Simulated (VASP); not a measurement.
# YNi2B2C (I4/mmm) in VASP: notebook

YNi2B2C is run at these levels: PBEsol; tasks: single point.

All numbers are computed with VASP 6.6.1; they aren't measurements. Logs are shortened: lines on timing, memory, paths and dates and some standing lists are left out, and cuts for length are marked.

## 1. The cell of the first run

It takes space group I4/mmm (No. 139, tetragonal). The conventional cell has a = 3.434 Å, b = 3.434 Å, c = 10.098 Å, α = 90.00°, β = 90.00°, γ = 90.00°. Within 3.2 Å of Y (site symmetry 4/mmm) lie 4 C at 2.43 Å and 8 B at 2.84 Å and 8 Ni at 3.05 Å. Within 2.7 Å of Ni (site symmetry -4m2) lie 4 B at 2.01 Å and 4 Ni at 2.43 Å. B (site symmetry 4mm) has 1 C at 1.47 Å and 4 Ni at 2.01 Å within 2.1 Å. C (site symmetry 4/mmm) has 2 B at 1.47 Å within 2.0 Å.

## 2. Single point, PBEsol (9.92 Å³/atom)

File INCAR:

```
PREC = Accurate
ENCUT = 520
EDIFF = 1E-6
ISMEAR = 0
SIGMA = 0.1
LREAL = False
LASPH = True
NELM = 80
ALGO = Normal
ISIF = 2
LWAVE = False
LCHARG = False
GGA = PS
NBANDS = 30
```

File KPOINTS:

```
Automatic mesh
0
Gamma
  14 14 14
```

File POSCAR:

```
YNi2B2C
1.0
   -1.7168391619      1.7168391619      5.0490586803
    1.7168391619     -1.7168391619      5.0490586803
    1.7168391619      1.7168391619     -5.0490586803
Y Ni B C
1 2 2 1
Direct
    0.5000000000      0.5000000000      0.0000000000
    0.7500000000      0.2500000000      0.5000000000
    0.2500000000      0.7500000000      0.5000000000
    0.1458030808      0.1458030808      0.0000000000
    0.8541969192      0.8541969192      0.0000000000
    0.0000000000      0.0000000000      0.0000000000
```

Potentials or basis: VASP PAW PBE potentials, release 64 (Y_sv, Ni, B, C).

On the command line:

```bash
> cat potpaw_PBE.64/Y_sv/POTCAR potpaw_PBE.64/Ni/POTCAR potpaw_PBE.64/B/POTCAR potpaw_PBE.64/C/POTCAR > POTCAR
> mpirun -np 1 vasp_std > vasp.out
```

OUTCAR:

```text
PREC = Accurate
   ENCUT = 520
   EDIFF = 1E-6
   ISMEAR = 0
   LREAL = False
   LASPH = True
   NELM = 80
   ISIF = 2
   GGA = PS

 ion  position               nearest neighbor table
   1  0.500  0.500  0.000-   6 2.43   6 2.43   6 2.43   6 2.43   4 2.84   4 2.84   5 2.84   4 2.84
                             5 2.84   4 2.84   5 2.84   5 2.84   3 3.05   2 3.05   3 3.05   3 3.05
   2  0.750  0.250  0.500-   5 2.01   4 2.01   5 2.01   4 2.01   3 2.43   3 2.43   3 2.43   3 2.43
                             1 3.05   1 3.05   1 3.05   1 3.05
   3  0.250  0.750  0.500-   5 2.01   4 2.01   5 2.01   4 2.01   2 2.43   2 2.43   2 2.43   2 2.43
                             1 3.05   1 3.05   1 3.05   1 3.05
   4  0.146  0.146  0.000-   6 1.47   3 2.01   2 2.01   2 2.01   3 2.01   1 2.84   1 2.84   1 2.84
                             1 2.84
   5  0.854  0.854  0.000-   6 1.47   2 2.01   3 2.01   3 2.01   2 2.01   1 2.84   1 2.84   1 2.84
                             1 2.84
   6  0.000  0.000  0.000-   4 1.47   5 1.47   1 2.43   1 2.43   1 2.43   1 2.43

  LATTYP: Found a body centered tetragonal cell.
 ALAT       =     3.4336783238
 C/A-ratio  =     2.9409037214

  Lattice vectors:

 A1 = (  -1.7168391619,   1.7168391619,   5.0490586803)
 A2 = (   1.7168391619,  -1.7168391619,   5.0490586803)
 A3 = (   1.7168391619,   1.7168391619,  -5.0490586803)

Analysis of symmetry for initial positions (statically):
=====================================================================
 Subroutine PRICEL returns:
 Original cell was already a primitive cell.

 Routine SETGRP: Setting up the symmetry group for a
 body centered tetragonal supercell.

 Subroutine GETGRP returns: Found 16 space group operations
 (whereof 16 operations were pure point group operations)
 out of a pool of 16 trial point group operations.

The static configuration has the point symmetry D_4h.

Analysis of symmetry for dynamics (positions and initial velocities):
=====================================================================
 Subroutine PRICEL returns:
 Original cell was already a primitive cell.

 Routine SETGRP: Setting up the symmetry group for a
 body centered tetragonal supercell.

 Subroutine GETGRP returns: Found 16 space group operations
 (whereof 16 operations were pure point group operations)
 out of a pool of 16 trial point group operations.

The dynamic configuration has the point symmetry D_4h.

 Subroutine INISYM returns: Found 16 space group operations
 (whereof 16 operations are pure point group operations),
 and found     1 'primitive' translations

----------------------------------------------------------------------------------------

                                     Primitive cell

  volume of cell :      59.5291

  direct lattice vectors                    reciprocal lattice vectors
    -1.716839162  1.716839162  5.049058680     0.000000000  0.291232872  0.099028360
     1.716839162 -1.716839162  5.049058680     0.291232872  0.000000000  0.099028360
     1.716839162  1.716839162 -5.049058680     0.291232872  0.291232872  0.000000000

  length of vectors
     5.602505419  5.602505419  5.602505419     0.307608846  0.307608846  0.411865477

  position of ions in fractional coordinates (direct lattice)
     0.500000000  0.500000000  0.000000000
     0.750000000  0.250000000  0.500000000
     0.250000000  0.750000000  0.500000000
     0.145803081  0.145803081  0.000000000
     0.854196919  0.854196919  0.000000000
     0.000000000  0.000000000  0.000000000

  ion indices of the primitive-cell ions
   primitive index   ion index
                 1           1
                 2           2
                 3           3
                 4           4
                 5           5
                 6           6

----------------------------------------------------------------------------------------

 KPOINTS: Automatic mesh

Automatic generation of k-mesh.
 Grid dimensions read from file:
 generate k-points for:   14   14   14

 Generating k-lattice:

  Cartesian coordinates                     Fractional coordinates (reciprocal lattice)
     0.000000000  0.020802348  0.007073454     0.071428571  0.000000000  0.000000000
     0.020802348  0.000000000  0.007073454     0.000000000  0.071428571  0.000000000
     0.020802348  0.020802348  0.000000000     0.000000000  0.000000000  0.071428571

  Length of vectors
     0.021972060  0.021972060  0.029418963

  Shift w.r.t. Gamma in fractional coordinates (k-lattice)
     0.000000000  0.000000000  0.000000000

 Subroutine IBZKPT returns following result:
 ===========================================

 Found    244 irreducible k-points:

 Following reciprocal coordinates:
            Coordinates               Weight
  0.000000  0.000000  0.000000      1.000000
  0.071429  0.000000 -0.000000      8.000000
  0.142857  0.000000 -0.000000      8.000000
  0.214286  0.000000 -0.000000      8.000000
  0.285714  0.000000  0.000000      8.000000
  0.357143  0.000000 -0.000000      8.000000
[... 16 lines left out ...]
  0.214286  0.142857 -0.000000     16.000000
  0.285714  0.142857 -0.000000     16.000000
 [... further k-points ...]
   k-points           NKPTS =    244   k-points in BZ     NKDIM =    244   number of bands    NBANDS=     30
   number of dos      NEDOS =    301   number of ions     NIONS =      6
   total plane-waves  NPLWV =  74088
   dimension x,y,z NGX =    42 NGY =   42 NGZ =   42
   dimension x,y,z NGXF=    84 NGYF=   84 NGZF=   84
   ions per type =               1   2   2   1
   NGX,Y,Z   is equivalent  to a cutoff of  12.46, 12.46, 12.46 a.u.
   NGXF,Y,Z  is equivalent  to a cutoff of  24.93, 24.93, 24.93 a.u.
 SYSTEM =  unknown system
   PREC   = accura    normal or accurate (medium, high low for compatibility)
   ISTART =      0    job   : 0-new  1-cont  2-samecut
   ICHARG =      2    charge: 1-file 2-atom 10-const
   ISPIN  =      1    spin polarized calculation?
   LNONCOLLINEAR =      F non collinear calculations
   LSORBIT =      F    spin-orbit coupling
   LASPH  =      T    aspherical Exc in radial PAW
   ENCUT  =  520.0 eV  38.22 Ry    6.18 a.u.  10.42 10.42 10.42*2*pi/ulx,y,z
   NELM   =     80;   NELMIN=  2; NELMDL= -5     # of ELM steps
   EDIFF  = 0.1E-05   stopping-criterion for ELM
   LREAL  =      F    real-space projection
   EDIFFG = 0.1E-04   stopping-criterion for IOM
   NSW    =      0    number of steps for IOM
   IBRION =     -1    ionic relax: 0-MD 1-quasi-New 2-CG
   NFREE  =      0    steps in history (QN), initial steepest desc. (CG)
   ISIF   =      2    stress and relaxation
   ISYM   =      2    0-nonsym 1-usesym 2-fastsym
   POTIM  = 0.5000    time-step for ionic-motion
   TEBEG  =    0.0;   TEEND  =   0.0 temperature during run
   PSTRESS=    0.0 pullay stress
   NELECT =      41.0000    total number of electrons
   NUPDOWN=      -1.0000    fix difference up-down
   EMIN   =  10.00;   EMAX   =-10.00  energy-range for DOS
   EFERMI =   0.00;   METHOD = LEGACY
   ISMEAR =     0;   SIGMA  =   0.10  broadening in eV -4-tet -1-fermi 0-gaus
   EFERMI_NEDOS =   21; number of points for ismear=-14 and -15
   IALGO  =     38    algorithm
   IMIX   =      4    mixing-type and parameters
     AMIX     =   0.40;   BMIX     =  1.00
     AMIX_MAG =   1.60;   BMIX_MAG =  1.00
  volume/ion in A,a.u.               =       9.92        66.95
  Fermi-wavevector in a.u.,A,eV,Ry     =   1.445749  2.732069 28.438764  2.090190
  Thomas-Fermi vector in A             =   2.563896
   LORBIT       =      0    0 simple, 1 ext, 2 COOP (PROOUT), +10 PAW based schemes
   GGA     = PS    functional components
   LHFCALC =     F    Hartree Fock is set to
   AEXX    =    0.0000 exact exchange contribution
   IVDW    =     0    specifies the selected vdW correction
   LEPSILON=     F    determine dielectric tensor
   LRPA    =     F    only Hartree local field effects (RPA)
 non-spin polarized calculation
 Gauss-broadening in eV      SIGMA  =   0.10
  energy-cutoff  :      520.00
  volume of cell :       59.53
 maximum number of plane-waves:      1623
 NGX is ok and might be reduce to    42
   NGX = 21   NGY = 21   NGZ = 21

 number of electron      41.0000014 magnetization

 Free energy of the ion-electron system (eV)
  ---------------------------------------------------
  ext. energy  EPLUGINS =         0.00000000
  ---------------------------------------------------
  free energy    TOTEN  =       -46.00492376 eV

  energy without entropy =      -45.98962867  energy(sigma->0) =      -45.99727621

 E-fermi :   8.0686     XC(G=0): -12.6727

 val. band max:        8.0686279665   @ k =  -0.3571   0.1429   0.0714
 cond. band min:       8.0692144592   @ k =   0.2857   0.2143   0.0714
 fundamental gap:      0.0005864927
 Fermi energy:         8.0686396379

 k-point     1 :       0.0000    0.0000    0.0000
  band No.  band energies     occupation
      1     -33.6941      2.00000
      2     -13.8929      2.00000
      3     -13.6843      2.00000
      4     -13.6843      2.00000
      5      -5.9147      2.00000
      6      -1.2963      2.00000
[... 22 lines left out ...]
     29      15.0083      0.00000
     30      15.2739      0.00000

 k-point     2 :       0.0714    0.0000   -0.0000
  band No.  band energies     occupation
      1     -33.6917      2.00000
      2     -13.8888      2.00000
      3     -13.7262      2.00000
      4     -13.6792      2.00000
      5      -5.8390      2.00000
      6      -1.3191      2.00000
[... 22 lines left out ...]
     29      15.1325      0.00000
     30      15.2495      0.00000

 k-point     3 :       0.1429    0.0000   -0.0000
  band No.  band energies     occupation
      1     -33.6850      2.00000
      2     -13.8773      2.00000
      3     -13.8405      2.00000
      4     -13.6649      2.00000
      5      -5.6246      2.00000
      6      -1.3673      2.00000
[... 682 lines left out ...]
     29      14.8831      0.00000
     30      16.2437      0.00000

 k-point    24 :       0.2857    0.1429   -0.0000
  band No.  band energies     occupation
      1     -33.6557      2.00000
      2     -14.1329      2.00000
      3     -13.8293      2.00000
      4     -13.7527      2.00000
      5      -4.8474      2.00000
      6      -1.6159      2.00000
[... 22 lines left out ...]
     29      14.9807      0.00000
     30      16.4550      0.00000

 [... further k-points ...]

------------------------ aborting loop because EDIFF is reached ----------------------------------------

  FORCE on cell =-STRESS in cart. coord.  units (eV):
  Direction    XX          YY          ZZ          XY          YZ          ZX
  --------------------------------------------------------------------------------------
  -------------------------------------------------------------------------------------
  Total        5.2824884      5.2824884      5.1601246      0.0000000      0.0000000     -0.0000000
  in kB      142.1737781    142.1737781    138.8804590      0.0000000      0.0000000     -0.0000000
  external PRESSURE =     141.0760050 kB  Pullay stress =       0.0000000 kB

 VOLUME and BASIS-vectors are now :
 -----------------------------------------------------------------------------
  energy-cutoff  :      520.00
  volume of cell :       59.53
      direct lattice vectors                 reciprocal lattice vectors
    -1.716839162  1.716839162  5.049058680     0.000000000  0.291232872  0.099028360
     1.716839162 -1.716839162  5.049058680     0.291232872  0.000000000  0.099028360
     1.716839162  1.716839162 -5.049058680     0.291232872  0.291232872  0.000000000

 POSITION                                       TOTAL-FORCE (eV/Angst)
 -----------------------------------------------------------------------------------
      0.00000      0.00000      5.04906         0.000000      0.000000      0.000000
      0.00000      1.71684      2.52453         0.000000      0.000000     -0.000000
      1.71684      0.00000      2.52453         0.000000      0.000000      0.000000
      0.00000      0.00000      1.47234         0.000000      0.000000      0.026331
      0.00000      0.00000      8.62578        -0.000000     -0.000000     -0.026331
      0.00000      0.00000      0.00000         0.000000      0.000000     -0.000000
 -----------------------------------------------------------------------------------
    total drift:                               -0.000000     -0.000000      0.000000

  FREE ENERGIE OF THE ION-ELECTRON SYSTEM (eV)
  ---------------------------------------------------
  free  energy   TOTEN  =       -46.0049237590 eV

  energy  without entropy=      -45.9896286686  energy(sigma->0) =      -45.99727621
```

It took 36 min on 1 thread of Intel Xeon 8259CL, shared host; peak memory 0.65 GiB.

What came out:

```
Free energy            : -46.0049 eV
Pressure               : 14.1 GPa
Largest force          : 0.026 eV/Å
Band gap on the k mesh : zero (an odd number of electrons rules out a gap without spin polarisation)
```

Forces on the atoms (eV/Å):
```
Y    0.000  0.000  0.000
Ni   0.000  0.000  0.000
Ni   0.000  0.000  0.000
B    0.000  0.000  0.026
B    0.000  0.000 -0.026
C    0.000  0.000  0.000
```

Caveat: the cell stands under pressure; the PAW data sets were made with another functional, which shifts forces and pressure a little; an odd number of electrons without spin polarisation forces a metal; a magnetic or distorted state may lie lower. Spin polarisation is off, so any magnetic state and its effect on volume and gap are missing.

## 3. Single point, PBEsol (10.24 Å³/atom)

This run uses another cell than the first one, of 10.24 Å³/atom.

File INCAR:

```
SYSTEM = YNi2B2C
ALGO = Normal
EDIFF = 1E-6
ENCUT = 520
GGA = PS
ISIF = 2
ISMEAR = 0
LASPH = .TRUE.
LCHARG = .FALSE.
LREAL = .FALSE.
LWAVE = .FALSE.
NBANDS = 30
NELM = 60
PREC = Accurate
SIGMA = 0.1
```

File KPOINTS:

```
k-points
0
G
  14 14 14
  0 0 0
```

File POSCAR:

```
YNi2B2C
1.0
   -1.7338500346      1.7338500346      5.1084654243
    1.7338500346     -1.7338500346      5.1084654243
    1.7338500346      1.7338500346     -5.1084654243
Y Ni B C
1 2 2 1
Direct
    0.5000000000      0.5000000000      0.0000000000
    0.7500000000      0.2500000000      0.5000000000
    0.2500000000      0.7500000000      0.5000000000
    0.1451255541      0.1451255541      0.0000000000
    0.8548744459      0.8548744459      0.0000000000
    0.0000000000      0.0000000000      0.0000000000
```

Potentials or basis: VASP PAW PBE potentials, release 64 (Y_sv, Ni, B, C).

On the command line:

```bash
> cat potpaw_PBE.64/Y_sv/POTCAR potpaw_PBE.64/Ni/POTCAR potpaw_PBE.64/B/POTCAR potpaw_PBE.64/C/POTCAR > POTCAR
> mpirun -np 1 vasp_std > vasp.out
```

It took 34 min on 1 thread of Intel Xeon 8259CL, shared host; peak memory 0.66 GiB.

It converged, with:

```yaml
Free_energy: -46.1264 eV
Pressure: 6.7 GPa
Largest_force: 0.030 eV/Å
Band_gap_on_the_k_mesh: zero (an odd number of electrons rules out a gap without spin polarisation)
```

Forces on the atoms (eV/Å):
```
Y    0.000  0.000  0.000
Ni   0.000  0.000  0.000
Ni   0.000  0.000  0.000
B    0.000  0.000  0.030
B    0.000  0.000 -0.030
C    0.000  0.000  0.000
```

Stress tensor (GPa, compression positive):
```
6.79 0.00 0.00
0.00 6.79 0.00
0.00 0.00 6.54
```

Levels at points of the mesh, in eV from the Fermi level:
| k point | band 18 | band 19 | band 20 | band 21 | band 22 | band 23 |
| --- | --- | --- | --- | --- | --- | --- |
| (0.00, 0.00, 0.00) | -1.16 | -0.85 | -0.85 | -0.61 | -0.60 | 0.49 |
| (0.50, 0.00, 0.00) | -2.25 | -2.24 | -1.79 | 0.91 | 1.55 | 2.79 |
| (0.50, 0.50, 0.00) | -1.83 | -1.62 | -1.62 | -1.01 | -0.04 | 1.80 |
| (0.50, 0.50, 0.50) | -1.41 | -1.29 | -0.60 | 0.31 | 2.31 | 2.31 |

Caveat: the cell stands under pressure; the PAW data sets were made with another functional, which shifts forces and pressure a little; an odd number of electrons without spin polarisation forces a metal; a magnetic or distorted state may lie lower. Spin polarisation is off, so any magnetic state and its effect on volume and gap are missing.

## 4. Single point, PBEsol

This run uses another cell than the first one, of 10.55 Å³/atom.

File INCAR:

```
  PREC = Accurate
  ENCUT = 520
  EDIFF = 1E-7
  ISMEAR = 0
  SIGMA = 0.1
  LREAL = False
  LASPH = True
  NELM = 60
  ALGO = Normal
  ISIF = 2
  LWAVE = False
  LCHARG = True
  GGA = PS
  LELF = True
  LVHAR = True
  NBANDS = 30
```

File KPOINTS:

```
Automatic mesh
0
Gamma
  14 14 14
```

File POSCAR:

```
YNi2B2C
1.0
   -1.7508421628      1.7508421628      5.1647320380
    1.7508421628     -1.7508421628      5.1647320380
    1.7508421628      1.7508421628     -5.1647320380
Y Ni B C
1 2 2 1
Direct
    0.5000000000      0.5000000000      0.0000000000
    0.7500000000      0.2500000000      0.5000000000
    0.2500000000      0.7500000000      0.5000000000
    0.1444834985      0.1444834985      0.0000000000
    0.8555165015      0.8555165015      0.0000000000
    0.0000000000      0.0000000000      0.0000000000
```

On the command line:

```bash
> cat potpaw_PBE.64/Y_sv/POTCAR potpaw_PBE.64/Ni/POTCAR potpaw_PBE.64/B/POTCAR potpaw_PBE.64/C/POTCAR > POTCAR
> mpirun -np 1 vasp_std > vasp.out
```

Wall time 47 min (1 thread of Intel Xeon 8259CL, shared host); peak memory 0.74 GiB.

Results (log left out):

- Free energy: -46.1649 eV
- Pressure: 0.1 GPa
- Largest force: 0.028 eV/Å
- Band gap on the k mesh: zero (an odd number of electrons rules out a gap without spin polarisation)

Forces on the atoms (eV/Å):
```
Y    0.000  0.000  0.000
Ni   0.000  0.000  0.000
Ni   0.000  0.000  0.000
B    0.000  0.000  0.028
B    0.000  0.000 -0.028
C    0.000  0.000  0.000
```

Stress tensor (GPa, compression positive):
```
 0.14  0.00  0.00
 0.00  0.14  0.00
 0.00  0.00 -0.07
```

Levels at points of the mesh, in eV from the Fermi level:
```tsv
k point	band 17	band 18	band 19	band 20	band 21	band 22	band 23	band 24
(0.00, 0.00, 0.00)	-1.16	-1.16	-0.79	-0.79	-0.57	-0.55	0.41	3.95
(0.50, 0.00, 0.00)	-2.20	-2.16	-2.15	-1.74	0.86	1.50	2.73	3.45
(0.50, 0.50, 0.00)	-2.06	-1.74	-1.55	-1.55	-1.00	-0.04	1.74	3.50
(0.50, 0.50, 0.50)	-1.37	-1.37	-1.23	-0.57	0.32	2.31	2.31	2.61
```

Caveat: the PAW data sets were made with another functional, which shifts forces and pressure a little; an odd number of electrons without spin polarisation forces a metal; a magnetic or distorted state may lie lower. Spin polarisation is off, so any magnetic state and its effect on volume and gap are missing.

## 5. Summary

```tsv
cell	gap on the mesh (eV)	pressure (GPa)	largest force (eV/Å)
a = 5.603 Å, angles 144.3, 144.3, 51.4°, 6 atoms, atomic positions A	none	14.1	0.03
a = 5.666 Å, angles 144.4, 144.4, 51.3°, 6 atoms, atomic positions B	none	6.7	0.03
a = 5.728 Å, angles 144.4, 144.4, 51.2°, 6 atoms, atomic positions C	none	0.1	0.03
```

Alike in all rows: task single point; level PBEsol; potentials or basis VASP PAW PBE potentials, release 64 (Y_sv, Ni, B, C); no spin polarisation; k mesh 14 × 14 × 14; cutoff (eV) 520; smearing gaussian 0.1 eV.

Caveats: the PAW data sets were made with another functional, which shifts forces and pressure a little; an odd number of electrons without spin polarisation forces a metal; a magnetic or distorted state may lie lower; the cell stands under pressure (at least some runs).

Total energies depend on the potentials used, so only differences within one code and one set of settings carry meaning.
